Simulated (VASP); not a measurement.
# YbB2 (P6/mmm) in VASP: single point with LDA

Aim: the single point of YbB2 with LDA.

Everything below comes from runs of VASP 6.6.1. Logs are shortened: lines on timing, memory, paths and dates and some standing lists are left out, and cuts for length are marked.

## (1) The cell of the first run

The structure is hexagonal, space group P6/mmm (No. 191). Conventional cell: a = 3.250 Å, b = 3.250 Å, c = 3.732 Å, α = 90.00°, β = 90.00°, γ = 120.00°. Yb (site symmetry 6/mmm) has 12 B at 2.65 Å and 6 Yb at 3.25 Å within 3.5 Å. B (site symmetry -6m2) has 3 B at 1.88 Å within 2.5 Å.

## (2) Single point, LDA

File INCAR:

```
ALGO = Normal
EDIFF = 1E-6
ENCUT = 520
GGA = CA
ISIF = 2
ISMEAR = -1
LASPH = T
LCHARG = F
LREAL = F
LWAVE = F
NBANDS = 22
NELM = 60
PREC = Accurate
SIGMA = 0.1
```

File KPOINTS:

```
k-points
0
Gamma
  8 8 6
```

File POSCAR:

```
YbB2
1.0
    3.2503000000      0.0000000000      0.0000000000
   -1.6251500000      2.8148423700      0.0000000000
    0.0000000000      0.0000000000      3.7315000000
Yb B
1 2
Direct
    0.0000000000      0.0000000000      0.0000000000
    0.3333333333      0.6666666667      0.5000000000
    0.6666666667      0.3333333333      0.5000000000
```

Potentials or basis: VASP PAW PBE potentials, release 64 (Yb, B).

Command:

```sh
> cat potpaw_PBE.64/Yb/POTCAR potpaw_PBE.64/B/POTCAR > POTCAR
> mpirun -np 1 vasp_std > vasp.out
```

OUTCAR:

```text
EDIFF = 1E-6
   ENCUT = 520
   GGA = CA
   ISIF = 2
   ISMEAR = -1
   LASPH = T
   LREAL = F
   NELM = 60
   PREC = Accurate

 ion  position               nearest neighbor table
   1  0.000  0.000  0.000-   2 2.65   3 2.65   2 2.65   3 2.65   3 2.65   3 2.65   2 2.65   2 2.65
                             3 2.65   3 2.65   2 2.65   2 2.65
   2  0.333  0.667  0.500-   3 1.88   3 1.88   3 1.88   1 2.65   1 2.65   1 2.65   1 2.65   1 2.65
                             1 2.65
   3  0.667  0.333  0.500-   2 1.88   2 1.88   2 1.88   1 2.65   1 2.65   1 2.65   1 2.65   1 2.65
                             1 2.65

  LATTYP: Found a hexagonal cell.
 ALAT       =     3.2503000000
 C/A-ratio  =     1.1480478725

  Lattice vectors:

 A1 = (   3.2503000000,   0.0000000000,   0.0000000000)
 A2 = (  -1.6251500000,   2.8148423700,   0.0000000000)
 A3 = (   0.0000000000,   0.0000000000,   3.7315000000)

Analysis of symmetry for initial positions (statically):
=====================================================================
 Subroutine PRICEL returns:
 Original cell was already a primitive cell.

 Routine SETGRP: Setting up the symmetry group for a
 hexagonal supercell.

 Subroutine GETGRP returns: Found 24 space group operations
 (whereof 24 operations were pure point group operations)
 out of a pool of 24 trial point group operations.

The static configuration has the point symmetry D_6h.

Analysis of symmetry for dynamics (positions and initial velocities):
=====================================================================
 Subroutine PRICEL returns:
 Original cell was already a primitive cell.

 Routine SETGRP: Setting up the symmetry group for a
 hexagonal supercell.

 Subroutine GETGRP returns: Found 24 space group operations
 (whereof 24 operations were pure point group operations)
 out of a pool of 24 trial point group operations.

The dynamic configuration has the point symmetry D_6h.

 Subroutine INISYM returns: Found 24 space group operations
 (whereof 24 operations are pure point group operations),
 and found     1 'primitive' translations

----------------------------------------------------------------------------------------

                                     Primitive cell

  volume of cell :      34.1398

  direct lattice vectors                    reciprocal lattice vectors
     3.250300000  0.000000000  0.000000000     0.307663908  0.177629840  0.000000000
    -1.625150000  2.814842370  0.000000000     0.000000000  0.355259680  0.000000000
     0.000000000  0.000000000  3.731500000     0.000000000  0.000000000  0.267988744

  length of vectors
     3.250300000  3.250300000  3.731500000     0.355259680  0.355259680  0.267988744

  position of ions in fractional coordinates (direct lattice)
     0.000000000  0.000000000  0.000000000
     0.333333333  0.666666667  0.500000000
     0.666666667  0.333333333  0.500000000

  ion indices of the primitive-cell ions
   primitive index   ion index
                 1           1
                 2           2
                 3           3

----------------------------------------------------------------------------------------

 KPOINTS: k-points

Automatic generation of k-mesh.
 Grid dimensions read from file:
 generate k-points for:    8    8    6

 Generating k-lattice:

  Cartesian coordinates                     Fractional coordinates (reciprocal lattice)
     0.038457988  0.022203730  0.000000000     0.125000000  0.000000000  0.000000000
     0.000000000  0.044407460  0.000000000     0.000000000  0.125000000  0.000000000
     0.000000000  0.000000000  0.044664791     0.000000000  0.000000000  0.166666667

  Length of vectors
     0.044407460  0.044407460  0.044664791

  Shift w.r.t. Gamma in fractional coordinates (k-lattice)
     0.000000000  0.000000000  0.000000000

 Subroutine IBZKPT returns following result:
 ===========================================

 Found     40 irreducible k-points:

 Following reciprocal coordinates:
            Coordinates               Weight
  0.000000  0.000000  0.000000      1.000000
  0.125000 -0.000000  0.000000      6.000000
  0.250000 -0.000000  0.000000      6.000000
  0.375000 -0.000000  0.000000      6.000000
  0.500000 -0.000000  0.000000      3.000000
  0.125000  0.125000  0.000000      6.000000
[... 16 lines left out ...]
  0.250000 -0.000000  0.333333     12.000000
  0.375000 -0.000000  0.333333     12.000000
 [... further k-points ...]
   k-points           NKPTS =     40   k-points in BZ     NKDIM =     40   number of bands    NBANDS=     22
   number of dos      NEDOS =    301   number of ions     NIONS =      3
   total plane-waves  NPLWV =  16128
   dimension x,y,z NGX =    24 NGY =   24 NGZ =   28
   dimension x,y,z NGXF=    48 NGYF=   48 NGZF=   56
   ions per type =               1   2
   NGX,Y,Z   is equivalent  to a cutoff of  12.28, 12.28, 12.47 a.u.
   NGXF,Y,Z  is equivalent  to a cutoff of  24.55, 24.55, 24.95 a.u.
 SYSTEM =  unknown system
   PREC   = accura    normal or accurate (medium, high low for compatibility)
   ISTART =      0    job   : 0-new  1-cont  2-samecut
   ICHARG =      2    charge: 1-file 2-atom 10-const
   ISPIN  =      1    spin polarized calculation?
   LNONCOLLINEAR =      F non collinear calculations
   LSORBIT =      F    spin-orbit coupling
   LASPH  =      T    aspherical Exc in radial PAW
   ENCUT  =  520.0 eV  38.22 Ry    6.18 a.u.   6.04  6.04  6.94*2*pi/ulx,y,z
   NELM   =     60;   NELMIN=  2; NELMDL= -5     # of ELM steps
   EDIFF  = 0.1E-05   stopping-criterion for ELM
   LREAL  =      F    real-space projection
   EDIFFG = 0.1E-04   stopping-criterion for IOM
   NSW    =      0    number of steps for IOM
   IBRION =     -1    ionic relax: 0-MD 1-quasi-New 2-CG
   NFREE  =      0    steps in history (QN), initial steepest desc. (CG)
   ISIF   =      2    stress and relaxation
   ISYM   =      2    0-nonsym 1-usesym 2-fastsym
   POTIM  = 0.5000    time-step for ionic-motion
   TEBEG  =    0.0;   TEEND  =   0.0 temperature during run
   PSTRESS=    0.0 pullay stress
   NELECT =      30.0000    total number of electrons
   NUPDOWN=      -1.0000    fix difference up-down
   EMIN   =  10.00;   EMAX   =-10.00  energy-range for DOS
   EFERMI =   0.00;   METHOD = LEGACY
   ISMEAR =    -1;   SIGMA  =   0.10  broadening in eV -4-tet -1-fermi 0-gaus
   EFERMI_NEDOS =   21; number of points for ismear=-14 and -15
   IALGO  =     38    algorithm
   IMIX   =      4    mixing-type and parameters
     AMIX     =   0.40;   BMIX     =  1.00
     AMIX_MAG =   1.60;   BMIX_MAG =  1.00
  volume/ion in A,a.u.               =      11.38        76.80
  Fermi-wavevector in a.u.,A,eV,Ry     =   1.568056  2.963196 33.454003  2.458800
  Thomas-Fermi vector in A             =   2.670144
   LORBIT       =      0    0 simple, 1 ext, 2 COOP (PROOUT), +10 PAW based schemes
   GGA     = CA    functional components
   LHFCALC =     F    Hartree Fock is set to
   AEXX    =    0.0000 exact exchange contribution
   IVDW    =     0    specifies the selected vdW correction
   LEPSILON=     F    determine dielectric tensor
   LRPA    =     F    only Hartree local field effects (RPA)
 non-spin polarized calculation
  energy-cutoff  :      520.00
  volume of cell :       34.14
 maximum number of plane-waves:       936
   NGX = 13   NGY = 13   NGZ = 13

 number of electron      30.0000000 magnetization

 Free energy of the ion-electron system (eV)
  ---------------------------------------------------
  ext. energy  EPLUGINS =         0.00000000
  ---------------------------------------------------
  free energy    TOTEN  =       -20.37526571 eV

  energy without entropy =      -20.24294514  energy(sigma->0) =      -20.30910543

 E-fermi :   3.7960     XC(G=0): -12.5741

 val. band max:        3.7885086400   @ k =   0.5000  -0.0000   0.0000
 cond. band min:       3.8361272671   @ k =   0.1250  -0.0000   0.5000
 fundamental gap:      0.0476186270
 Fermi energy:         3.7960416789

 k-point     1 :       0.0000    0.0000    0.0000
  band No.  band energies     occupation
      1     -46.7856      2.00000
      2     -19.2030      2.00000
      3     -18.7985      2.00000
      4     -18.7985      2.00000
      5      -7.1402      2.00000
      6       2.3238      2.00000
[... 14 lines left out ...]
     21      10.5043      0.00000
     22      11.1270      0.00000

 k-point     2 :       0.1250   -0.0000    0.0000
  band No.  band energies     occupation
      1     -46.7758      2.00000
      2     -19.1757      2.00000
      3     -18.9549      2.00000
      4     -18.8317      2.00000
      5      -6.8243      2.00000
      6       2.1928      2.00000
[... 14 lines left out ...]
     21      11.0219      0.00000
     22      11.5775      0.00000

 k-point     3 :       0.2500   -0.0000    0.0000
  band No.  band energies     occupation
      1     -46.7521      2.00000
      2     -19.3121      2.00000
      3     -19.1091      2.00000
      4     -18.9107      2.00000
      5      -5.9587      2.00000
      6       0.4615      2.00000
[... 14 lines left out ...]
     21      11.1704      0.00000
     22      13.5033      0.00000

 k-point     4 :       0.3750   -0.0000    0.0000
  band No.  band energies     occupation
      1     -46.7284      2.00000
      2     -19.6448      2.00000
      3     -19.0414      2.00000
      4     -18.9884      2.00000
      5      -4.6974      2.00000
      6      -1.3880      2.00000
[... 14 lines left out ...]
     21      11.8547      0.00000
     22      15.3294      0.00000

 k-point     5 :       0.5000   -0.0000    0.0000
  band No.  band energies     occupation
      1     -46.7185      2.00000
      2     -19.7765      2.00000
      3     -19.0202      2.00000
      4     -19.0131      2.00000
      5      -3.2926      2.00000
      6      -2.9936      2.00000
[... 14 lines left out ...]
     21      12.7582      0.00000
     22      13.5387      0.00000

 k-point     6 :       0.1250    0.1250    0.0000
  band No.  band energies     occupation
      1     -46.7591      2.00000
      2     -19.1933      2.00000
      3     -19.1287      2.00000
      4     -18.9057      2.00000
      5      -6.2335      2.00000
      6       1.1153      2.00000
[... 14 lines left out ...]
     21      12.1118      0.00000
     22      12.2037      0.00000

 k-point     7 :       0.2500    0.1250    0.0000
  band No.  band energies     occupation
      1     -46.7354      2.00000
      2     -19.4989      2.00000
      3     -19.0614      2.00000
      4     -19.0224      2.00000
      5      -5.1686      2.00000
      6      -0.4155      2.00000
[... 324 lines left out ...]
      6      -2.3382      2.00000
[... 14 lines left out ...]
     21      14.9331      0.00000
     22      15.0011      0.00000

 k-point    21 :       0.0000    0.0000    0.3333
  band No.  band energies     occupation
      1     -46.7807      2.00000
      2     -19.4440      2.00000
      3     -18.7837      2.00000
      4     -18.7837      2.00000
      5      -5.7851      2.00000
      6      -0.7914      2.00000
[... 14 lines left out ...]
     21      10.3532      0.00000
     22      11.6515      0.00000

 k-point    22 :       0.1250   -0.0000    0.3333
  band No.  band energies     occupation
      1     -46.7710      2.00000
      2     -19.4090      2.00000
      3     -18.9344      2.00000
      4     -18.8156      2.00000
      5      -5.5943      2.00000
      6      -0.4624      2.00000
[... 14 lines left out ...]
     21      11.7178      0.00000
     22      12.2966      0.00000

 k-point    23 :       0.2500   -0.0000    0.3333
  band No.  band energies     occupation
      1     -46.7474      2.00000
      2     -19.3277      2.00000
      3     -19.2761      2.00000
      4     -18.8918      2.00000
      5      -5.0884      2.00000
      6       0.0448      2.00000
[... 14 lines left out ...]
     21      12.3256      0.00000
     22      13.8895      0.00000

 k-point    24 :       0.3750   -0.0000    0.3333
  band No.  band energies     occupation
      1     -46.7238      2.00000
      2     -19.6067      2.00000
      3     -19.2339      2.00000
      4     -18.9667      2.00000
      5      -4.3821      2.00000
      6      -1.2579      2.00000
[... 14 lines left out ...]
     21      12.9473      0.00000
     22      14.3942      0.00000

 [... further k-points ...]

------------------------ aborting loop because EDIFF is reached ----------------------------------------

  FORCE on cell =-STRESS in cart. coord.  units (eV):
  Direction    XX          YY          ZZ          XY          YZ          ZX
  --------------------------------------------------------------------------------------
  -------------------------------------------------------------------------------------
  Total       -1.7096455     -1.7096455     -0.0343297      0.0000000     -0.0000000      0.0000000
  in kB      -80.2334878    -80.2334878     -1.6110870      0.0000000     -0.0000000      0.0000000
  external PRESSURE =     -54.0260209 kB  Pullay stress =       0.0000000 kB

 VOLUME and BASIS-vectors are now :
 -----------------------------------------------------------------------------
  energy-cutoff  :      520.00
  volume of cell :       34.14
      direct lattice vectors                 reciprocal lattice vectors
     3.250300000  0.000000000  0.000000000     0.307663908  0.177629840  0.000000000
    -1.625150000  2.814842370  0.000000000     0.000000000  0.355259680  0.000000000
     0.000000000  0.000000000  3.731500000     0.000000000  0.000000000  0.267988744

 POSITION                                       TOTAL-FORCE (eV/Angst)
 -----------------------------------------------------------------------------------
      0.00000      0.00000      0.00000        -0.000000      0.000000      0.000000
     -0.00000      1.87656      1.86575        -0.000000      0.000000      0.000000
      1.62515      0.93828      1.86575         0.000000      0.000000      0.000000
 -----------------------------------------------------------------------------------
    total drift:                               -0.000000      0.000000     -0.000000

  FREE ENERGIE OF THE ION-ELECTRON SYSTEM (eV)
  ---------------------------------------------------
  free  energy   TOTEN  =       -20.3752657101 eV

  energy  without entropy=      -20.2429451403  energy(sigma->0) =      -20.30910543
```

It took 2.5 min on 1 thread of Intel Xeon 8259CL, shared host; peak memory 0.16 GiB.

What came out:

* Free energy: -20.3753 eV
* Pressure: -5.4 GPa
* Band gap on the k mesh: zero (band 15 reaches 4.76 eV, above the bottom of band 16 at 3.41 eV)

Levels at points of the mesh, in eV from the Fermi level:
```csv
k point,band 12,band 13,band 14,band 15,band 16,band 17,band 18,band 19
"(0.00, 0.00, 0.00)",-0.53,-0.53,-0.42,-0.27,0.09,6.32,6.69,6.69
"(0.50, 0.00, 0.00)",-0.48,-0.45,-0.41,-0.02,-0.01,3.74,5.81,7.19
"(0.00, 0.00, 0.50)",-0.44,-0.42,0.97,0.97,3.26,3.26,4.00,4.00
"(0.50, 0.00, 0.50)",-0.55,-0.49,-0.45,-0.42,-0.10,5.56,6.68,9.11
```

Caveat: the PAW data sets were made with another functional, which shifts forces and pressure a little; spin-orbit coupling is left out, which moves the levels of the heavy elements; without U or exact exchange the f levels are misplaced, which can shift volumes. Spin polarisation is off, so any magnetic state and its effect on volume and gap are missing.
